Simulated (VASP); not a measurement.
# Pt (I4/mmm) in VASP: further runs, part 2 of 2

VASP 6.6.1. Earlier steps stand in the parts before.

### Step 3. Single point, LDA (volume 12.987 Å^3 an atom, c/a of the conventional cell 1.1315)

The input, INCAR:

```
SYSTEM = Pt
PREC = Accurate
ENCUT = 520
EDIFF = 1E-7
ISMEAR = 0
SIGMA = 0.15
LREAL = .False.
LASPH = .True.
NELM = 100
ALGO = Fast
ISIF = 2
LWAVE = .False.
LCHARG = .True.
GGA = CA
LELF = .True.
LVHAR = .True.
NBANDS = 11
```

The input, KPOINTS:

```
Automatic mesh
0
Gamma
  22 22 22
  0 0 0
```

The input, POSCAR:

```
Pt
1.0
    0.0000000000      1.7903643802      2.0257972962
    1.7903643802      0.0000000000      2.0257972962
    1.7903643802      1.7903643802      0.0000000000
Pt
1
Direct
    0.0000000000      0.0000000000      0.0000000000
```

Potentials or basis: VASP PAW LDA potentials, release 64 (Pt).

Started as:

```bash
$ cat potpaw_LDA.64/Pt/POTCAR > POTCAR
$ mpirun -np 1 vasp_std > vasp.out
```

OUTCAR:

```text
SYSTEM = Pt
   PREC = Accurate
   ENCUT = 520
   EDIFF = 1E-7
   ISMEAR = 0
   LREAL = .False.
   LASPH = .True.
   NELM = 100
   ISIF = 2
   GGA = CA

 ion  position               nearest neighbor table
   1  0.000  0.000  0.000-

  LATTYP: Found a body centered tetragonal cell.
 ALAT       =     2.5319575881
 C/A-ratio  =     1.6001826458

  Lattice vectors:

 A1 = (  -1.7903643802,   0.0000000000,   2.0257972962)
 A2 = (   1.7903643802,   0.0000000000,   2.0257972962)
 A3 = (   0.0000000000,   1.7903643802,  -2.0257972962)
[... 516 lines left out ...]

 [... further k-points ...]

------------------------ aborting loop because EDIFF is reached ----------------------------------------

  FORCE on cell =-STRESS in cart. coord.  units (eV):
  Direction    XX          YY          ZZ          XY          YZ          ZX
  --------------------------------------------------------------------------------------
  -------------------------------------------------------------------------------------
  Total        5.6849929      5.6849929      3.1755836      0.0000000      0.0000000      0.0000000
  in kB      701.3449399    701.3449399    391.7646875      0.0000000      0.0000000      0.0000000
  external PRESSURE =     598.1515224 kB  Pullay stress =       0.0000000 kB

 VOLUME and BASIS-vectors are now :
 -----------------------------------------------------------------------------
  energy-cutoff  :      520.00
  volume of cell :       12.99
      direct lattice vectors                 reciprocal lattice vectors
     0.000000000  1.790364380  2.025797296    -0.279272759  0.279272759  0.246816402
     1.790364380  0.000000000  2.025797296     0.279272759 -0.279272759  0.246816402
     1.790364380  1.790364380  0.000000000     0.279272759  0.279272759 -0.246816402

 POSITION                                       TOTAL-FORCE (eV/Angst)
 -----------------------------------------------------------------------------------
      0.00000      0.00000      0.00000        -0.000000      0.000000      0.000000
 -----------------------------------------------------------------------------------
    total drift:                               -0.000000     -0.000000     -0.000000

  FREE ENERGIE OF THE ION-ELECTRON SYSTEM (eV)
  ---------------------------------------------------
  free  energy   TOTEN  =        -7.1400911293 eV

  energy  without entropy=       -7.1244717095  energy(sigma->0) =       -7.13228142
```

OSZICAR:

```text
N       E                     dE             d eps       ncg     rms          rms(c)
DAV:   1     0.405269979882E+02    0.40527E+02   -0.54492E+03 18607   0.860E+02
DAV:   2    -0.692294626617E+01   -0.47450E+02   -0.45728E+02 21206   0.186E+02
DAV:   3    -0.753014618211E+01   -0.60720E+00   -0.60411E+00 21594   0.200E+01
DAV:   4    -0.753232160185E+01   -0.21754E-02   -0.21753E-02 21306   0.139E+00
DAV:   5    -0.753233607938E+01   -0.14478E-04   -0.14477E-04 21725   0.103E-01    0.206E+01
RMM:   6    -0.721047364656E+01    0.32186E+00   -0.22773E-01 18501   0.414E+00    0.110E+01
RMM:   7    -0.714521108917E+01    0.65263E-01   -0.78471E-02 19559   0.253E+00    0.251E+00
RMM:   8    -0.714017993913E+01    0.50312E-02   -0.11148E-02 19820   0.989E-01    0.491E-01
RMM:   9    -0.714007764980E+01    0.10229E-03   -0.76142E-04 21855   0.227E-01    0.798E-02
RMM:  10    -0.714009046803E+01   -0.12818E-04   -0.12751E-04 21769   0.851E-02    0.939E-02
RMM:  11    -0.714009479886E+01   -0.43308E-05   -0.28439E-05 21148   0.441E-02    0.630E-02
RMM:  12    -0.714009311262E+01    0.16862E-05   -0.33847E-06 22281   0.149E-02    0.445E-02
RMM:  13    -0.714009270749E+01    0.40513E-06   -0.71085E-07 20912   0.564E-03    0.362E-02
RMM:  14    -0.714009194116E+01    0.76633E-06   -0.21602E-07 16835   0.383E-03    0.260E-02
RMM:  15    -0.714009146222E+01    0.47894E-06   -0.99711E-08 13451   0.256E-03    0.160E-02
RMM:  16    -0.714009121274E+01    0.24948E-06   -0.77219E-08 12080   0.228E-03    0.832E-03
RMM:  17    -0.714009112928E+01    0.83466E-07   -0.41732E-08 11509   0.168E-03
   1 F= -.71400911E+01 E0= -.71322814E+01  d E =-.156194E-01
```

stdout:

```text
POSCAR found type information on POSCAR Pt
 POSCAR found :  1 types and       1 ions
 scaLAPACK will be used
 LDA part: xc-table for (Slater(with rela. corr.)+CA(PZ))
 , standard interpolation
 POSCAR, INCAR and KPOINTS ok, starting setup
 FFT: planning ... GRIDC
 FFT: planning ... GRID_SOFT
 FFT: planning ... GRID
 WAVECAR not read
 entering main loop
```

It took 75 s on 1 thread of AMD EPYC 9R45 (Zen 5), shared host; peak memory 0.19 GiB.

What came out:

```yaml
Free_energy: -7.1401 eV
Pressure: 59.8 GPa
Band_gap_on_the_k_mesh: zero (band 5 reaches 15.89 eV, above the bottom of band 6 at 12.28 eV)
```

Caveat: spin-orbit coupling is left out, which moves the levels of the heavy elements.

### Step 4. Single point, LDA (volume 12.987 Å^3 an atom, c/a of the conventional cell 0.6100)

The input, INCAR:

```
  PREC = Accurate
  ENCUT = 520
  EDIFF = 1E-6
  ISMEAR = 0
  SIGMA = 0.15
  LREAL = F
  LASPH = T
  NELM = 60
  ALGO = Normal
  ISIF = 2
  LWAVE = F
  LCHARG = F
  GGA = CA
  NBANDS = 11
```

The input, KPOINTS:

```
regular mesh
0
Gamma
  22 22 22
```

The input, POSCAR:

```
Pt
1.0
    0.0000000000      2.1997990152      1.3418773993
    2.1997990152      0.0000000000      1.3418773993
    2.1997990152      2.1997990152      0.0000000000
Pt
1
Direct
    0.0000000000      0.0000000000      0.0000000000
```

Started as:

```bash
$ cat potpaw_LDA.64/Pt/POTCAR > POTCAR
$ mpirun -np 1 vasp_std > vasp.out
```

Run time: 52 s. Hardware: 1 thread of AMD EPYC 9R45 (Zen 5), shared host; peak memory 0.2 GiB.

The run converged. Its results:

- Free energy: -7.1548 eV
- Pressure: 59.7 GPa
- Band gap on the k mesh: zero (band 5 reaches 15.35 eV, above the bottom of band 6 at 12.36 eV)

Stress tensor (GPa, compression positive):
```
64.51  0.00  0.00
 0.00 64.51  0.00
 0.00  0.00 50.01
```

Levels at points of the mesh, in eV from the Fermi level:
| k point | band 2 | band 3 | band 4 | band 5 | band 6 | band 7 | band 8 | band 9 |
| --- | --- | --- | --- | --- | --- | --- | --- | --- |
| (0.00, 0.00, 0.00) | -5.92 | -4.10 | -4.10 | -3.16 | -0.60 | 15.69 | 15.69 | 19.33 |
| (0.50, 0.00, 0.00) | -7.34 | -1.84 | 0.01 | 0.13 | 1.21 | 8.67 | 12.61 | 16.00 |
| (0.50, 0.50, 0.00) | -8.50 | 0.45 | 0.45 | 1.01 | 6.40 | 6.40 | 11.41 | 15.07 |
| (0.50, 0.00, 0.50) | -5.44 | -3.40 | -1.63 | -1.22 | 1.08 | 7.05 | 13.95 | 19.99 |

Caveat: spin-orbit coupling is left out, which moves the levels of the heavy elements.

### Step 5. Summary

| cell | gap on the mesh (eV) | pressure (GPa) |
| --- | --- | --- |
| a = 2.796, b = 2.796, c = 3.042 Å, angles 57.1, 57.1, 65.9°, 1 atom | none | -23.6 |
| a = 2.704, b = 2.704, c = 2.532 Å, angles 62.1, 62.1, 55.8°, 1 atom | none | 59.8 |
| a = 2.577, b = 2.577, c = 3.111 Å, angles 52.9, 52.9, 74.3°, 1 atom | none | 59.7 |

Alike in all rows: task single point; level LDA; potentials or basis VASP PAW LDA potentials, release 64 (Pt); no spin polarisation; k mesh 22 × 22 × 22; cutoff (eV) 520; smearing gaussian 0.15 eV.

Caveats: spin-orbit coupling is left out, which moves the levels of the heavy elements.

Total energies depend on the potentials used, so only differences within one code and one set of settings carry meaning.
